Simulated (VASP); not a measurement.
# Al17N16 (a cell with a defect) in VASP: settings compared

Aim: see how the results for Al17N16 (a cell with a defect) move with the level of theory and the settings. Levels: LDA, r2SCAN. Tasks: single point.

Program: VASP 6.6.1. These are calculated values, not measurements. Logs are shortened: lines on timing, memory, paths and dates and some standing lists are left out, and cuts for length are marked.

## (1) The cell of the first run

The cell holds a defect, 33 atoms: a = 6.260 Å, b = 6.260 Å, c = 10.035 Å, α = 90.00°, β = 90.00°, γ = 120.00°.

## (2) Single point, LDA

INCAR reads:

```
PREC = Accurate
ENCUT = 520
EDIFF = 1E-6
ISMEAR = -1
SIGMA = 0.01
LREAL = Auto
LASPH = T
NELM = 120
ALGO = Normal
ISIF = 2
LWAVE = F
LCHARG = F
GGA = CA
NELECT = 130.0
NBANDS = 88
GGA_COMPAT = F
```

KPOINTS reads:

```
Automatic mesh
0
Gamma
  1 1 1
  0.25 0.25 0.25
```

POSCAR reads:

```
Al17N16
1.0
    6.2595139100      0.0000000600      0.0000000000
   -3.1297570100      5.4208980300      0.0000000000
    0.0000000000      0.0000000000     10.0348065900
Al N
17 16
Direct
    0.3463993500      0.1730436800      0.2674263100
    0.1681697700      0.3345972900      0.5108976900
    0.3343552600      0.1636852400      0.7538338900
    0.1680709200      0.3311779300      0.9879839300
    0.3281210500      0.6646316800      0.2608201400
    0.1681733300      0.8308163300      0.5102624100
    0.3330558200      0.6637894900      0.7527063000
    0.1664572400      0.8299126700      0.9885911700
    0.8162640400      0.1789137500      0.2814898800
    0.6568895100      0.3268978700      0.5146758400
    0.8355883200      0.1741955100      0.7439559500
    0.6701327600      0.3317624700      0.9984934000
    0.8133904500      0.6347943800      0.2809899600
    0.6608742200      0.8295094200      0.5081258900
    0.8361963100      0.6556414200      0.7425136800
    0.6936127000      0.8417720100      0.9545842300
   -0.0397565400     -0.0214380300      0.1359434700
    0.3289360600      0.1649557200      0.4500030100
    0.1528667600      0.3186198200      0.2036302400
    0.3442475400      0.1696988800      0.9397355600
    0.1725801100      0.3320969300      0.6963465800
    0.3258952400      0.6629808400      0.4499631300
    0.1519729600      0.8292139300      0.2016524400
    0.3439225300      0.6706216700      0.9442880900
    0.1732525900      0.8319369200      0.6952040300
    0.8308346700      0.1715071400      0.4618841600
    0.6633032900      0.3295408100      0.1964335700
    0.8363765900      0.1866594400      0.9277092500
    0.6585762100      0.3243931000      0.6933316000
    0.8296475100      0.6596593700      0.4612418600
    0.6728339400      0.8364712300      0.2366256800
    0.8371049900      0.6438333100      0.9250727200
    0.6701862000      0.8306143700      0.6991206500
```

Potentials or basis: VASP PAW LDA potentials, release 64 (Al, N).

Run with:

```console
> cat potpaw_LDA.64/Al/POTCAR potpaw_LDA.64/N/POTCAR > POTCAR
> mpirun -np 1 vasp_std > vasp.out
```

OUTCAR:

```text
PREC = Accurate
   ENCUT = 520
   EDIFF = 1E-6
   ISMEAR = -1
   LREAL = Auto
   LASPH = T
   NELM = 120
   ISIF = 2
   GGA = CA
   NELECT = 130.0

 ion  position               nearest neighbor table
   1  0.346  0.173  0.267-  18 1.83  27 1.86  19 1.95  23 1.98  17 2.47  13 2.91   9 2.93  10 3.00
                             2 3.06   6 3.06   5 3.13   5 3.14  12 3.22   9 3.34   4 3.35  13 3.36
   2  0.168  0.335  0.511-  21 1.86  22 1.88  18 1.89  26 1.89  11 2.95   9 2.99   7 3.01   3 3.05
                             1 3.06   5 3.08  10 3.08  14 3.09   6 3.11   6 3.15  14 3.17  10 3.18
   3  0.334  0.164  0.754-  29 1.86  20 1.87  21 1.88  25 1.89   4 2.97  10 2.97   8 2.97   6 3.04
                             2 3.05  12 3.06  11 3.11  15 3.11   7 3.13   7 3.13  15 3.15  11 3.16
   4  0.168  0.331  0.988-  24 1.89  20 1.89  28 1.90  19 2.17  17 2.43   3 2.97   7 2.97  16 3.04
                            11 3.04  12 3.12   8 3.13   8 3.13  12 3.14  16 3.26   5 3.28   1 3.35
   5  0.328  0.665  0.261-  31 1.88  22 1.90  23 1.94  19 1.96   6 3.06  14 3.07   2 3.08   1 3.13
                             9 3.13   1 3.14  13 3.14  13 3.14   9 3.15   8 3.26   4 3.28
   6  0.168  0.831  0.510-  25 1.86  22 1.87  30 1.90  18 1.91  15 2.95  13 3.00   7 3.03   3 3.04
                             1 3.06   5 3.06  10 3.08  14 3.09   2 3.11   2 3.15  14 3.17  10 3.18
   7  0.333  0.664  0.753-  25 1.87  21 1.89  33 1.91  24 1.92  16 2.82   4 2.97   8 2.98   2 3.01
                             6 3.03  14 3.03  15 3.09  11 3.09   3 3.13   3 3.13  11 3.17  15 3.18
   8  0.166  0.830  0.989-  24 1.88  32 1.90  20 1.91  23 2.14  17 2.43   3 2.97   7 2.98  16 3.02
                            15 3.05  12 3.11   4 3.13   4 3.13  12 3.15   5 3.26  16 3.28   1 3.36
   9  0.816  0.179  0.281-  26 1.81  27 1.85  31 1.92  19 1.99  17 2.38  13 2.86  10 2.87   1 2.93
                            14 2.96   2 2.99   5 3.13   5 3.15  12 3.27   1 3.34
  10  0.657  0.327  0.515-  29 1.79  26 1.86  30 1.88  18 1.89   9 2.87  13 2.88  15 2.90  11 2.92
                             3 2.97   1 3.00   6 3.08   2 3.08  14 3.13  14 3.13   2 3.18   6 3.18
  11  0.836  0.174  0.744-  28 1.85  29 1.85  21 1.89  33 1.92  16 2.78  10 2.92   2 2.95  15 3.01
                            14 3.02   4 3.04   7 3.09  12 3.10   3 3.11   3 3.16   7 3.17  15 3.25
  12  0.670  0.332  0.998-  28 1.83  32 1.85  20 1.86  27 1.99   3 3.06  11 3.10  15 3.11   8 3.11
                             4 3.12   4 3.14   8 3.15  16 3.15  16 3.17   1 3.22   9 3.27  13 3.28
  13  0.813  0.635  0.281-  30 1.81  27 1.86  31 1.92  23 2.01  17 2.37   9 2.86  10 2.88   1 2.91
                            14 2.96   6 3.00   5 3.14   5 3.14  12 3.28   1 3.36
  14  0.661  0.830  0.508-  30 1.89  22 1.91  26 1.91  33 1.92  13 2.96   9 2.96  11 3.02  15 3.02
[... 9 lines left out ...]
  20  0.344  0.170  0.940-  12 1.86   3 1.87   4 1.89   8 1.91
  21  0.173  0.332  0.696-   2 1.86   3 1.88   7 1.89  11 1.89
  22  0.326  0.663  0.450-   6 1.87   2 1.88   5 1.90  14 1.91
  23  0.152  0.829  0.202-   5 1.94  17 1.97   1 1.98  13 2.01   8 2.14
  24  0.344  0.671  0.944-   8 1.88   4 1.89  16 1.90   7 1.92
  25  0.173  0.832  0.695-   6 1.86   7 1.87  15 1.89   3 1.89
  26  0.831  0.172  0.462-   9 1.81  10 1.86   2 1.89  14 1.91
  27  0.663  0.330  0.196-   9 1.85  13 1.86   1 1.86  12 1.99
  28  0.836  0.187  0.928-  12 1.83  11 1.85  16 1.90   4 1.90
  29  0.659  0.324  0.693-  10 1.79  11 1.85   3 1.86  15 1.86
  30  0.830  0.660  0.461-  13 1.81  10 1.88  14 1.89   6 1.90
  31  0.673  0.836  0.237-  17 1.86   5 1.88  13 1.92   9 1.92
  32  0.837  0.644  0.925-  15 1.83  12 1.85  16 1.88   8 1.90
  33  0.670  0.831  0.699-  15 1.90   7 1.91  11 1.92  14 1.92  16 2.57

  LATTYP: Found a hexagonal cell.
 ALAT       =     6.2595139100
 C/A-ratio  =     1.6031287308

  Lattice vectors:

 A1 = (   6.2595139100,   0.0000000600,   0.0000000000)
 A2 = (  -3.1297570100,   5.4208980300,   0.0000000000)
 A3 = (   0.0000000000,   0.0000000000,  10.0348065900)

Analysis of symmetry for initial positions (statically):
=====================================================================
 Subroutine PRICEL returns:
 Original cell was already a primitive cell.

 Routine SETGRP: Setting up the symmetry group for a
 hexagonal supercell.

 Subroutine GETGRP returns: Found  1 space group operations
 (whereof  1 operations were pure point group operations)
 out of a pool of 24 trial point group operations.

The static configuration has the point symmetry C_1 .

Analysis of symmetry for dynamics (positions and initial velocities):
=====================================================================
 Subroutine PRICEL returns:
 Original cell was already a primitive cell.

 Routine SETGRP: Setting up the symmetry group for a
 hexagonal supercell.

 Subroutine GETGRP returns: Found  1 space group operations
 (whereof  1 operations were pure point group operations)
[... 105 lines left out ...]
    -0.000000002  0.184471279  0.000000000     0.000000000  1.000000000  0.000000000
     0.000000000  0.000000000  0.099653141     0.000000000  0.000000000  1.000000000

  Length of vectors
     0.184471279  0.184471279  0.099653141

  Shift w.r.t. Gamma in fractional coordinates (k-lattice)
     0.250000000  0.250000000  0.250000000

 Subroutine IBZKPT returns following result:
 ===========================================

 Found      6 irreducible k-points:

 Following reciprocal coordinates:
            Coordinates               Weight
  0.250000  0.250000  0.250000      2.000000
 -0.250000  0.500000  0.250000      2.000000
  0.500000  0.250000  0.250000      2.000000
 -0.250000 -0.250000  0.250000      2.000000
  0.250000  0.500000  0.250000      2.000000
  0.500000 -0.250000  0.250000      2.000000
   k-points           NKPTS =      6   k-points in BZ     NKDIM =      6   number of bands    NBANDS=     88
   number of dos      NEDOS =    301   number of ions     NIONS =     33
   total plane-waves  NPLWV = 184320
   dimension x,y,z NGX =    48 NGY =   48 NGZ =   80
   dimension x,y,z NGXF=    96 NGYF=   96 NGZF=  160
   ions per type =              17  16
   NGX,Y,Z   is equivalent  to a cutoff of  12.75, 12.75, 13.25 a.u.
   NGXF,Y,Z  is equivalent  to a cutoff of  25.50, 25.50, 26.51 a.u.
 SYSTEM =  unknown system
   PREC   = accura    normal or accurate (medium, high low for compatibility)
   ISTART =      0    job   : 0-new  1-cont  2-samecut
   ICHARG =      2    charge: 1-file 2-atom 10-const
   ISPIN  =      1    spin polarized calculation?
   LNONCOLLINEAR =      F non collinear calculations
   LSORBIT =      F    spin-orbit coupling
   LASPH  =      T    aspherical Exc in radial PAW
   ENCUT  =  520.0 eV  38.22 Ry    6.18 a.u.  11.64 11.64 18.66*2*pi/ulx,y,z
   NELM   =    120;   NELMIN=  2; NELMDL= -5     # of ELM steps
   EDIFF  = 0.1E-05   stopping-criterion for ELM
   LREAL  =      T    real-space projection
   EDIFFG = 0.1E-04   stopping-criterion for IOM
   NSW    =      0    number of steps for IOM
   IBRION =     -1    ionic relax: 0-MD 1-quasi-New 2-CG
   NFREE  =      0    steps in history (QN), initial steepest desc. (CG)
   ISIF   =      2    stress and relaxation
   ISYM   =      2    0-nonsym 1-usesym 2-fastsym
   POTIM  = 0.5000    time-step for ionic-motion
   TEBEG  =    0.0;   TEEND  =   0.0 temperature during run
   PSTRESS=    0.0 pullay stress
   NELECT =     130.0000    total number of electrons
   NUPDOWN=      -1.0000    fix difference up-down
   EMIN   =  10.00;   EMAX   =-10.00  energy-range for DOS
   EFERMI =   0.00;   METHOD = LEGACY
   ISMEAR =    -1;   SIGMA  =   0.01  broadening in eV -4-tet -1-fermi 0-gaus
   EFERMI_NEDOS =   21; number of points for ismear=-14 and -15
   IALGO  =     38    algorithm
   IMIX   =      4    mixing-type and parameters
     AMIX     =   0.40;   BMIX     =  1.00
     AMIX_MAG =   1.60;   BMIX_MAG =  1.00
  volume/ion in A,a.u.               =      10.32        69.63
  Fermi-wavevector in a.u.,A,eV,Ry     =   1.187633  2.244301 19.190645  1.410473
  Thomas-Fermi vector in A             =   2.323780
   LORBIT       =      0    0 simple, 1 ext, 2 COOP (PROOUT), +10 PAW based schemes
   GGA     = CA    functional components
   LHFCALC =     F    Hartree Fock is set to
   AEXX    =    0.0000 exact exchange contribution
   IVDW    =     0    specifies the selected vdW correction
   LEPSILON=     F    determine dielectric tensor
   LRPA    =     F    only Hartree local field effects (RPA)
 non-spin polarized calculation
  energy-cutoff  :      520.00
  volume of cell :      340.50
 maximum number of plane-waves:      9148
 NGX is ok and might be reduce to    48
   NGX = 23   NGY = 23   NGZ = 37

 number of electron     129.9999998 magnetization

 Free energy of the ion-electron system (eV)
  ---------------------------------------------------
  ext. energy  EPLUGINS =         0.00000000
  ---------------------------------------------------
  free energy    TOTEN  =      -270.51817851 eV

  energy without entropy =     -270.51817851  energy(sigma->0) =     -270.51817851

 E-fermi :   9.7899     XC(G=0): -11.2904

 val. band max:        9.4877410419   @ k =  -0.2500   0.5000   0.2500
 cond. band min:      11.0426187965   @ k =   0.5000  -0.2500   0.2500
 fundamental gap:      1.5548777546
 Fermi energy:         9.7899023985

 k-point     1 :       0.2500    0.2500    0.2500
  band No.  band energies     occupation
      1      -8.6411      2.00000
      2      -8.0910      2.00000
      3      -7.9236      2.00000
      4      -7.8307      2.00000
      5      -7.4289      2.00000
      6      -7.4019      2.00000
[... 469 lines left out ...]
     76      12.9417      0.00000
     77      13.1253      0.00000
 [bands above 77 left out]

------------------------ aborting loop because EDIFF is reached ----------------------------------------

  FORCE on cell =-STRESS in cart. coord.  units (eV):
  Direction    XX          YY          ZZ          XY          YZ          ZX
  --------------------------------------------------------------------------------------
  -------------------------------------------------------------------------------------
  Total      -15.8235690    -14.7570716     15.9409634     -3.7977613     -0.8339335     -1.7523534
  in kB      -74.4550519    -69.4368340     75.0074311    -17.8697053     -3.9239291     -8.2453943
  external PRESSURE =     -22.9614849 kB  Pullay stress =       0.0000000 kB

 VOLUME and BASIS-vectors are now :
 -----------------------------------------------------------------------------
  energy-cutoff  :      520.00
  volume of cell :      340.50
      direct lattice vectors                 reciprocal lattice vectors
     6.259513910  0.000000060  0.000000000     0.159756813  0.092235641  0.000000000
    -3.129757010  5.420898030  0.000000000    -0.000000002  0.184471279  0.000000000
     0.000000000  0.000000000 10.034806590     0.000000000  0.000000000  0.099653141

 POSITION                                       TOTAL-FORCE (eV/Angst)
 -----------------------------------------------------------------------------------
      1.62671      0.93805      2.68357         0.064607     -0.105222     -0.010302
      0.00545      1.81382      5.12676        -0.113449      0.075874      0.051526
      1.58061      0.88732      7.56458         0.117350     -0.010583      0.024506
      0.01554      1.79528      9.91423        -0.123415      0.066117     -0.024301
     -0.02626      3.60290      2.61728         0.154936     -0.058995      0.040752
     -1.54757      4.50377      5.12038        -0.146099      0.043308      0.022000
[... 25 lines left out ...]
      3.22483      3.49015      9.28293         0.041113     -0.024178     -0.003401
      1.59542      4.50268      7.01554        -0.218286      0.088828     -0.041752
 -----------------------------------------------------------------------------------
    total drift:                                0.001533     -0.008494     -0.003077

  FREE ENERGIE OF THE ION-ELECTRON SYSTEM (eV)
  ---------------------------------------------------
  free  energy   TOTEN  =      -270.5181785065 eV

  energy  without entropy=     -270.5181785065  energy(sigma->0) =     -270.51817851
```

Wall time 3.2 min (1 thread of Intel Xeon 6975P-C (Granite Rapids), shared host); peak memory 0.39 GiB.

What came out:

| Property | Result |
| --- | --- |
| Free energy | -270.5182 eV |
| Largest force | 0.362 eV/Å |

Forces in eV/Å, atoms in the order of the input:
```
Al   0.065 -0.105 -0.010
Al  -0.113  0.076  0.052
Al   0.117 -0.011  0.025
Al  -0.123  0.066 -0.024
Al   0.155 -0.059  0.041
Al  -0.146  0.043  0.022
Al   0.148 -0.064  0.003
Al  -0.121  0.077  0.000
Al   0.052 -0.075  0.014
Al  -0.101  0.094  0.045
Al   0.138 -0.096  0.088
Al  -0.140  0.050 -0.049
Al   0.054  0.017 -0.024
Al  -0.104  0.050  0.017
Al   0.071 -0.088  0.008
Al  -0.130  0.094 -0.023
Al   0.027  0.056  0.085
N    0.222 -0.089 -0.025
N   -0.037 -0.073 -0.091
N    0.085 -0.040  0.060
N   -0.178  0.097 -0.044
N    0.150 -0.079 -0.047
N   -0.165  0.200  0.172
N    0.175 -0.121 -0.099
N   -0.197  0.067  0.026
N    0.142 -0.089 -0.088
N   -0.111  0.067  0.178
N    0.179 -0.139 -0.282
N   -0.128  0.157 -0.004
N    0.216 -0.116  0.019
N   -0.022 -0.034  0.002
N    0.041 -0.024 -0.003
N   -0.218  0.089 -0.042
```

Levels at points of the mesh, in eV from the Fermi level:
```
           k point  band 62  band 63  band 64  band 65  band 66  band 67  band 68  band 69
(0.25, 0.25, 0.25)    -4.26    -4.16    -3.93    -0.44     1.25     1.59     1.64     1.92
```

Caveat: the k points lie up to 0.58 Å⁻¹ apart; the cell carries a net charge on a neutralising background, which shifts energy and pressure; the cell is charged against a uniform background, so pressure and absolute levels hang on convention.

(Part 1 of 2 ends here.)
